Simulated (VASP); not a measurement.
# CdTe: structure and properties in VASP

What structure does CdTe take at this level, and what are its properties? The steps: relaxing cell and atoms (LDA), single point with fields (LDA), band structure (LDA), density of states (LDA), zone-centre phonons (LDA), independent-particle dielectric function (LDA) and a single point (LDA), changed input. The start is a cell from a database of measured crystal structures.

Method: LDA; plane waves and PAW (Cd, Te), in VASP 6.6.1.

The database entry behind the starting cell differs from later determinations by our own check (an axis about 1.1 % short against later determinations), so it need not match the best structure at ambient conditions.

### Step 1. Starting point

Before any relaxation, the start is as follows. The structure is cubic, space group F-43m (No. 216). The conventional cell has a = 6.410 Å, b = 6.410 Å, c = 6.410 Å, α = 90.00°, β = 90.00°, γ = 90.00°. Cd has 4 Te at 2.78 Å nearest. Te has 4 Cd at 2.78 Å nearest. Farther neighbours and most contacts between anions are not listed.

### Step 2. Relaxing cell and atoms (LDA)

The start need not lie at this functional's minimum. ISIF = 3 frees volume, shape and positions, and EDIFFG sets the threshold on forces and stress at which the search stops. LDA, the lowest rung, knows the local density alone.

INCAR

```
SYSTEM = CdTe
PREC = Accurate
ENCUT = 400
EDIFF = 1E-06
NELM = 100
ISMEAR = 0
SIGMA = 0.05
LREAL = .FALSE.
ALGO = Normal
GGA = CA
NBANDS = 15
LORBIT = 11
LWAVE = .FALSE.
LCHARG = .FALSE.
KPAR = 2
IBRION = 2
NSW = 60
ISIF = 3
EDIFFG = -0.01
```

POSCAR

```
CdTe
1.0
    0.0000000000      3.2050000000      3.2050000000
    3.2050000000      0.0000000000      3.2050000000
    3.2050000000      3.2050000000      0.0000000000
Cd Te
1 1
Direct
    0.0000000000      0.0000000000      0.0000000000
    0.2500000000      0.2500000000      0.2500000000
```

KPOINTS

```
Automatic mesh
0
Gamma
5 5 5
0 0 0
```

The projector-augmented-wave data sets are Cd and Te (LDA family, release 64).

The run is started by

```bash
mpirun -np 2 vasp_std
```

The log of the run:

```text
[banner, memory and clock lines left out]
running    2 mpi-ranks, on    1 nodes
 distrk:  each k-point on    1 cores,    2 groups
 distr:  one band on    1 cores,    1 groups

 POSCAR found type information on POSCAR CdTe
 POSCAR found :  2 types and       2 ions
 LDA part: xc-table for (Slater(with rela. corr.)+CA(PZ))
 , standard interpolation
 POSCAR, INCAR and KPOINTS ok, starting setup
 FFT: planning ... GRIDC
 FFT: planning ... GRID_SOFT
 FFT: planning ... GRID
 WAVECAR not read
 entering main loop
       N       E                     dE             d eps       ncg     rms          rms(c)
DAV:   1     0.861838344208E+02    0.86184E+02   -0.72472E+03   300   0.849E+02
DAV:   2    -0.326999357707E+01   -0.89454E+02   -0.84959E+02   349   0.231E+02
DAV:   3    -0.624843679425E+01   -0.29784E+01   -0.29744E+01   370   0.441E+01
DAV:   4    -0.627628166584E+01   -0.27845E-01   -0.27844E-01   436   0.372E+00
DAV:   5    -0.627633680633E+01   -0.55140E-04   -0.55140E-04   398   0.156E-01    0.605E+00
DAV:   6    -0.605285393605E+01    0.22348E+00   -0.38990E-01   343   0.831E+00    0.487E+00
DAV:   7    -0.602964507292E+01    0.23209E-01   -0.10040E-01   335   0.223E+00    0.177E+00
DAV:   8    -0.602771432724E+01    0.19307E-02   -0.10786E-02   342   0.130E+00    0.472E-01
DAV:   9    -0.602743541864E+01    0.27891E-03   -0.80131E-04   363   0.325E-01    0.130E-01
DAV:  10    -0.602742473478E+01    0.10684E-04   -0.96142E-05   358   0.884E-02    0.565E-02
DAV:  11    -0.602742837998E+01   -0.36452E-05   -0.22316E-05   377   0.460E-02    0.315E-02
DAV:  12    -0.602742745580E+01    0.92417E-06   -0.21043E-06   328   0.141E-02
   1 F= -.60274275E+01 E0= -.60274275E+01  d E =-.602743E+01
 curvature:   0.00 expect dE= 0.000E+00 dE for cont linesearch  0.000E+00
 trial: gam= 0.00000 g(F)=  0.762E-46 g(S)=  0.325E-06 ort = 0.000E+00 (trialstep = 0.100E+01)
 search vector abs. value=  0.325E-06
 reached required accuracy - stopping structural energy minimisation
```

It took 3.4 s on 2 MPI ranks of AMD EPYC 7R43, shared host; peak memory 0.2 GiB; 5.7 s of CPU time.

The logs omit lines about the potential files and the build; timing stands in the text.

Parts of OUTCAR (step 2):

```text
ion  position               nearest neighbor table
   1  0.000  0.000  0.000-   2 2.78   2 2.78   2 2.78   2 2.78
   2  0.250  0.250  0.250-   1 2.78   1 2.78   1 2.78   1 2.78

  LATTYP: Found a face centered cubic cell.
 ALAT       =     6.4100000000

 Subroutine GETGRP returns: Found 24 space group operations
 (whereof 24 operations were pure point group operations)

The static configuration has the point symmetry T_d .

 Found     10 irreducible k-points:

   k-points           NKPTS =     10   k-points in BZ     NKDIM =     10   number of bands    NBANDS=     15

   dimension x,y,z NGX =    30 NGY =   30 NGZ =   30
   dimension x,y,z NGXF=    60 NGYF=   60 NGZF=   60

   ENCUT  =  400.0 eV  29.40 Ry    5.42 a.u.   7.39  7.39  7.39*2*pi/ulx,y,z

   NELECT =      18.0000    total number of electrons

 k-points in reciprocal lattice and weights: Automatic mesh
   0.00000000  0.00000000  0.00000000       0.008
   0.20000000  0.00000000  0.00000000       0.064
   0.40000000  0.00000000  0.00000000       0.064
   0.20000000  0.20000000  0.00000000       0.048
   0.40000000  0.20000000  0.00000000       0.192
  -0.40000000  0.20000000  0.00000000       0.192
  -0.20000000  0.20000000  0.00000000       0.096
   0.40000000  0.40000000  0.00000000       0.048
  -0.40000000  0.40000000  0.00000000       0.096
  -0.40000000  0.40000000  0.20000000       0.192

 average (electrostatic) potential at core
       1 -39.6381       2 -92.0471

 E-fermi :   2.7032

 k-point     1 :       0.0000    0.0000    0.0000
  band No.  band energies     occupation
    ...
      5      -5.6564      2.00000
      6      -5.6564      2.00000
      7       2.4772      2.00000
      8       2.4772      2.00000
      9       2.4772      2.00000
     10       3.1224      0.00000
     11       6.9458      0.00000
     12       6.9458      0.00000
     13       6.9458      0.00000
     14       9.7309      0.00000
    ...

 k-point     2 :       0.2000    0.0000    0.0000
  band No.  band energies     occupation
    ...
      5      -5.6576      2.00000
      6      -5.6576      2.00000
      7       0.2015      2.00000
      8       2.1417      2.00000
      9       2.1417      2.00000
     10       4.3309      0.00000
     11       7.2952      0.00000
     12       7.4025      0.00000
     13       7.4025      0.00000
     14      10.7200      0.00000
    ...

 k-point     3 :       0.4000    0.0000    0.0000
  band No.  band energies     occupation
    ...
      5      -5.6491      2.00000
      6      -5.4073      2.00000
      7      -1.8659      2.00000
      8       1.7048      2.00000
      9       1.7048      2.00000
     10       4.2056      0.00000
     11       7.5761      0.00000
     12       7.5761      0.00000
     13       9.1811      0.00000
     14      10.5076      0.00000
    ...

  Total       -0.0021184     -0.0021184     -0.0021184     -0.0000000      0.0000000     -0.0000000
  in kB       -0.0515479     -0.0515479     -0.0515479     -0.0000000      0.0000000     -0.0000000
  external PRESSURE =      -0.0515479 kB  Pullay stress =       0.0000000 kB

  energy-cutoff  :      400.00
  volume of cell :       65.84
      direct lattice vectors                 reciprocal lattice vectors
     0.000000000  3.205000000  3.205000000    -0.156006240  0.156006240  0.156006240
     3.205000000  0.000000000  3.205000000     0.156006240 -0.156006240  0.156006240
     3.205000000  3.205000000  0.000000000     0.156006240  0.156006240 -0.156006240

 POSITION                                       TOTAL-FORCE (eV/Angst)
 -----------------------------------------------------------------------------------
      0.00000      0.00000      0.00000        -0.000000     -0.000000      0.000000
      1.60250      1.60250      1.60250         0.000000      0.000000     -0.000000
 -----------------------------------------------------------------------------------
    total drift:                                0.000001      0.000001      0.000000

  FREE ENERGIE OF THE ION-ELECTRON SYSTEM (eV)
  ---------------------------------------------------
  free  energy   TOTEN  =        -6.0274274558 eV

  energy  without entropy=       -6.0274274558  energy(sigma->0) =       -6.02742746

 reached required accuracy - stopping structural energy minimisation

 total charge
# of ion       s       p       d       tot
------------------------------------------
    1        0.486   0.341   9.518  10.345
    2        1.354   2.070   0.025   3.449
--------------------------------------------------
tot          1.841   2.411   9.543  13.794

[... 3 further parts left out ...]
```

CONTCAR:

```
CdTe
   1.00000000000000
     0.0000000000000000    3.2050000000000001    3.2050000000000001
     3.2050000000000001    0.0000000000000000    3.2050000000000001
     3.2050000000000001    3.2050000000000001    0.0000000000000000
  Cd              Te
     1     1
Direct
     0.0000000000000000    0.0000000000000000    0.0000000000000000
     0.2500000000000000    0.2500000000000000    0.2500000000000000
```

The gap is read on the k-mesh alone, so it is an upper bound where the band edges lie off the mesh. The run keeps the 24 symmetry operations of its start, so it cannot find a distortion of lower symmetry.

Little changed from the start: no atom moved by 0.005 Å and no cell edge by 0.1 %.

Numbers from this step:

```yaml
electrons: 18
bands: 15
irreducible_k_points: 10
symmetry_operations: 24
free_energy_toten: -6.027 eV
fermi_energy: 2.703 eV
pressure: -0.005155 GPa
metallic: no
valence_top_at_k: 0, 0, 0
conduction_bottom_at_k: 0, 0, 0
least_direct_gap_at_k: 0, 0, 0
scf_cycles_over_all_ionic_steps: 12
gap_on_the_k_mesh: 0.6452 eV
least_direct_gap_on_the_k_mesh: 0.6452 eV
```

It ends with forces that vanish by symmetry and a pressure of -0.01 GPa. The volume lies +0.0 % from that of the database's start.

### Step 3. Single point with fields (LDA)

The relaxed cell gets a fresh self-consistent run, on a basis set for its own volume, to fix the density and to check the remaining stress.

Edit INCAR of step 2 so:

```diff
@@ -13,7 +13,5 @@
 LWAVE = .FALSE.
-LCHARG = .FALSE.
-KPAR = 2
-IBRION = 2
-NSW = 60
-ISIF = 3
-EDIFFG = -0.01
+LCHARG = .TRUE.
+ISIF = 2
+LELF = .TRUE.
+LVHAR = .TRUE.
```

POSCAR is that of step 2.

KPOINTS is that of step 2.

The run is started by

```bash
mpirun -np 2 vasp_std
```

The log of the run:

```text
[banner, memory and clock lines left out]
running    2 mpi-ranks, on    1 nodes
 distrk:  each k-point on    2 cores,    1 groups
 distr:  one band on    1 cores,    2 groups

 POSCAR found type information on POSCAR CdTe
 POSCAR found :  2 types and       2 ions
 LDA part: xc-table for (Slater(with rela. corr.)+CA(PZ))
 , standard interpolation
|                                                                             |
|           W    W    AA    RRRRR   N    N  II  N    N   GGGG   !!!           |
|           W    W   A  A   R    R  NN   N  II  NN   N  G    G  !!!           |
|           W    W  A    A  R    R  N N  N  II  N N  N  G       !!!           |
|           W WW W  AAAAAA  RRRRR   N  N N  II  N  N N  G  GGG   !            |
|           WW  WW  A    A  R   R   N   NN  II  N   NN  G    G                |
|           W    W  A    A  R    R  N    N  II  N    N   GGGG   !!!           |
|                                                                             |
|     The number of bands has been changed from the values supplied in        |
|     The orbitals not found in the WAVECAR file will be initialized with     |
|     random numbers, which is usually adequate. For correlated               |
|     calculations, however, you should redo the groundstate calculation.     |
|     I found NBANDS = 15. Now, NBANDS = 16.                                  |
|                                                                             |

 POSCAR, INCAR and KPOINTS ok, starting setup
 FFT: planning ... GRIDC
 FFT: planning ... GRID_SOFT
 FFT: planning ... GRID
 WAVECAR not read
 entering main loop
       N       E                     dE             d eps       ncg     rms          rms(c)
DAV:   1     0.819456243082E+02    0.81946E+02   -0.71993E+03   336   0.785E+02
DAV:   2    -0.340618737716E+01   -0.85352E+02   -0.82303E+02   400   0.214E+02
DAV:   3    -0.624733577695E+01   -0.28411E+01   -0.28381E+01   384   0.410E+01
DAV:   4    -0.627627438772E+01   -0.28939E-01   -0.28937E-01   480   0.349E+00
DAV:   5    -0.627633676102E+01   -0.62373E-04   -0.62373E-04   400   0.152E-01    0.605E+00
DAV:   6    -0.605302396816E+01    0.22331E+00   -0.37102E-01   400   0.779E+00    0.484E+00
DAV:   7    -0.602961827322E+01    0.23406E-01   -0.95484E-02   376   0.209E+00    0.177E+00
DAV:   8    -0.602769497835E+01    0.19233E-02   -0.10843E-02   352   0.123E+00    0.432E-01
DAV:   9    -0.602743462272E+01    0.26036E-03   -0.80213E-04   416   0.318E-01    0.117E-01
DAV:  10    -0.602742494263E+01    0.96801E-05   -0.90967E-05   360   0.839E-02    0.524E-02
DAV:  11    -0.602742823565E+01   -0.32930E-05   -0.22111E-05   392   0.444E-02    0.282E-02
DAV:  12    -0.602742746044E+01    0.77522E-06   -0.17528E-06   344   0.133E-02
   1 F= -.60274275E+01 E0= -.60274275E+01  d E =-.609030E-15
```

The job ended after 4 s (2 MPI ranks; peak memory 0.2 GiB).

From OUTCAR (step 3):

```text
The static configuration has the point symmetry T_d .

 Found     10 irreducible k-points:

   k-points           NKPTS =     10   k-points in BZ     NKDIM =     10   number of bands    NBANDS=     16

   NELECT =      18.0000    total number of electrons

 E-fermi :   2.7405

 k-point     2 :       0.2000    0.0000    0.0000
  band No.  band energies     occupation
    ...
      5      -5.6575      2.00000
      6      -5.6575      2.00000
      7       0.2015      2.00000
      8       2.1417      2.00000
      9       2.1417      2.00000
     10       4.3309      0.00000
     11       7.2952      0.00000
     12       7.4025      0.00000
     13       7.4025      0.00000
     14      10.7199      0.00000
    ...

 k-point     3 :       0.4000    0.0000    0.0000
  band No.  band energies     occupation
    ...
      5      -5.6491      2.00000
      6      -5.4072      2.00000
      7      -1.8659      2.00000
      8       1.7048      2.00000
      9       1.7048      2.00000
     10       4.2056      0.00000
     11       7.5761      0.00000
     12       7.5761      0.00000
     13       9.1811      0.00000
     14      10.5076      0.00000
    ...

  Total       -0.0029583     -0.0029583     -0.0029583      0.0000000     -0.0000000      0.0000000
  in kB       -0.0719856     -0.0719856     -0.0719856      0.0000000     -0.0000000      0.0000000
  external PRESSURE =      -0.0719856 kB  Pullay stress =       0.0000000 kB

 POSITION                                       TOTAL-FORCE (eV/Angst)
 -----------------------------------------------------------------------------------
      0.00000      0.00000      0.00000         0.000000      0.000000      0.000000
      1.60250      1.60250      1.60250        -0.000000     -0.000000     -0.000000
 -----------------------------------------------------------------------------------
    total drift:                                0.000001      0.000001      0.000000

  FREE ENERGIE OF THE ION-ELECTRON SYSTEM (eV)
  ---------------------------------------------------
  free  energy   TOTEN  =        -6.0274274604 eV

  energy  without entropy=       -6.0274274604  energy(sigma->0) =       -6.02742746

[... 10 parts as in an earlier step ...]

[... 3 further parts left out ...]
```

This step gave:

| Property | Result |
| --- | --- |
| SCF cycles | 12 |
| bands | 16 |
| Fermi energy | 2.740 eV |
| pressure | -0.007199 GPa |

Valence electrons inside each PAW sphere by angular momentum. Sphere charges, by row:

```
atom  s (e)  p (e)  d (e)  tot (e)
 Cd1  0.486  0.341  9.518    10.35
 Te2  1.354   2.07  0.025    3.449
```

Electrostatic potential energy in the ac plane of a cell with a along [110], b along [-110] and c along [001] of the cube at fractional y = 0.000, with atoms of Cd and Te within 0.2 Å of it. With pseudopotentials it is smooth inside the atoms' cores, unlike the true potential.

Ten even steps from '_' (-87 eV) to '@' (5 eV), each cell a mean:
```
####%%@@@@@@@@@@@@@@%%######%%%%@@@@@@@@@@@@%%%%##
##%%%%@@%%##**##%%@@%%%%##%%%%@@@@%%****%%@@@@%%%%
%%@@@@%%**::..::**%%@@%%%%%%@@@@%%==....==%%@@@@%%
@@@@@@%%--______--%%@@@@@@@@@@@@**..____..**@@@@@@
@@@@@@%%--______--%%@@@@@@@@@@@@**..____..**@@@@@@
@@@@@@@@**::..::**@@@@@@@@@@@@@@%%==....==%%@@@@@@
@@@@@@@@%%##**##%%@@@@@@@@@@@@@@@@%%****%%@@@@@@@@
@@@@@@@@@@@@@@@@@@@@@@@@@@@@@@@@@@@@@@@@@@@@@@@@@@
@@@@@@@@@@@@@@@@@@@@@@@@@@@@@@@@@@@@@@@@@@@@@@@@@@
@@@@@@@@@@@@@@@@@@@@@@@@@@@@@@@@@@@@@@@@@@@@@@@@@@
@@@@@@@@@@@@@@@@@@@@@@@@@@@@@@@@@@@@@@@@@@@@@@@@@@
@@@@@@@@@@@@@@@@@@@@@@@@@@@@@@@@@@@@@@@@@@@@@@@@@@
@@@@@@@@@@@@@@@@@@@@@@@@@@@@@@@@@@@@@@@@@@@@@@@@@@
@@@@@@@@@@@@@@@@@@@@@@@@@@@@@@@@@@@@@@@@@@@@@@@@@@
%%%%@@@@@@@@@@@@@@@@@@%%%%%%%%@@@@@@@@@@@@@@@@%%%%
##%%%%@@@@@@@@@@@@@@%%%%####%%@@@@@@@@@@@@@@%%%%##
####%%@@@@@@@@@@@@@@%%########%%@@@@@@@@@@@@%%####
```
Columns run along a (9.1 Å; values clipped at the 3rd and 97th percentile), rows up along c (6.4 Å), edges of the conventional cell, whose origin can differ from the input's. Atoms in or near the plane, at fractional coordinates: Cd at (0.50, 0.00), Cd at (0.00, 0.00), Te at (0.75, 0.75), Te at (0.25, 0.75).

ELF in the ac plane of a cell with a along [110], b along [-110] and c along [001] of the cube at fractional y = 0.000, with atoms of Cd and Te within 0.2 Å of it. It is the smooth field of the valence electrons, not physical close to the nuclei.

Ten even steps from '_' (0.01) to '@' (0.85), each cell a mean:
```
__..::--**%%%%%%++--::..____::::==##%%%%##==::::__
..::::++@@@@@@@@%%++::::..::::--##@@@@@@@@##--::::
::::==%%@@@@%%@@@@%%==::::::::**@@@@@@@@@@@@**::::
::--**@@@@%%**%%@@@@**--::::==%%@@@@####@@@@%%==::
..--##@@@@##**%%@@@@##--....++%%@@%%****%%@@%%++..
__::**%%@@@@%%@@@@%%**::__..==##@@@@%%%%@@@@##==..
__..==##@@@@@@@@@@##==..____::**%%@@@@@@@@%%**::__
____..==##%%%%%%##==..______..--**##%%%%##++--____
______..--==++==--..____________::==++++==::______
__________......__________________........________
__________________________________________________
__________________________________________________
......______________..........________________....
::::....__________....::::::::..____________..::::
::::::::..______..::::::::::::::..________..::::::
__::--::..........::--::__..::::::........::::::..
____::::--==++==--::::______::::::--====--::::..__
```
Columns run along a (9.1 Å), rows up along c (6.4 Å), edges of the conventional cell, whose origin can differ from the input's. Atoms in or near the plane, at fractional coordinates: Cd at (0.50, 0.00), Cd at (0.00, 0.00), Te at (0.75, 0.75), Te at (0.25, 0.75).

Valence density in the ac plane of a cell with a along [110], b along [-110] and c along [001] of the cube at fractional y = 0.000, with atoms of Cd and Te within 0.2 Å of it. It is the smooth field of the valence electrons, not physical close to the nuclei.

Values in e/Å³, 9 rows by 16 columns, each cell a mean:
```
4.4 1.2 0.3 0.3 0.3 0.3 0.6 3.4 4.4 1.2 0.3 0.3 0.3 0.3 0.6 3.4
0.4 0.3 0.5 0.3 0.2 0.5 0.3 0.3 0.4 0.3 0.5 0.3 0.2 0.5 0.3 0.3
0.1 0.2 0.4 0.2 0.0 0.5 0.2 0.1 0.1 0.2 0.4 0.2 0.0 0.5 0.2 0.1
0.0 0.1 0.2 0.4 0.4 0.3 0.1 0.0 0.0 0.1 0.2 0.4 0.4 0.3 0.1 0.0
0.0 0.0 0.1 0.1 0.1 0.1 0.0 0.0 0.0 0.0 0.1 0.1 0.1 0.1 0.0 0.0
0.0 0.0 0.0 0.0 0.0 0.0 0.0 0.0 0.0 0.0 0.0 0.0 0.0 0.0 0.0 0.0
0.1 0.0 0.0 0.0 0.0 0.0 0.0 0.1 0.1 0.0 0.0 0.0 0.0 0.0 0.0 0.1
0.7 0.2 0.1 0.0 0.0 0.0 0.2 0.6 0.7 0.2 0.1 0.0 0.0 0.0 0.2 0.6
5.9 1.5 0.2 0.1 0.1 0.1 0.7 4.6 5.9 1.5 0.2 0.1 0.1 0.1 0.7 4.6
```
Columns run along a (9.1 Å), rows up along c (6.4 Å), edges of the conventional cell, whose origin can differ from the input's. Atoms in or near the plane, at fractional coordinates: Cd at (0.50, 0.00), Cd at (0.00, 0.00), Te at (0.75, 0.75), Te at (0.25, 0.75).

In this run the pressure is -0.01 GPa, small enough to go on.

[end of part 1 of 3]

[Lines on the potential files, build, host, timing and source positions are cut from VASP's logs without a mark.]

[Logs are printed without paths, hosts, clocks, repeated set-up lines and the standing remarks that a program may print on its own settings, such as how far it seeks lower states.]

[Hosts, paths, dates, database ids (printed as entryN), source tags and the programs' standing remarks are cut or masked in the printed files.]

[A measured line is paired with the nearest computed mode of its activity, which favours agreement.]

[In band tables of VASP the shares of atoms and orbitals are scaled to a sum of 1 inside the atoms' spheres.]
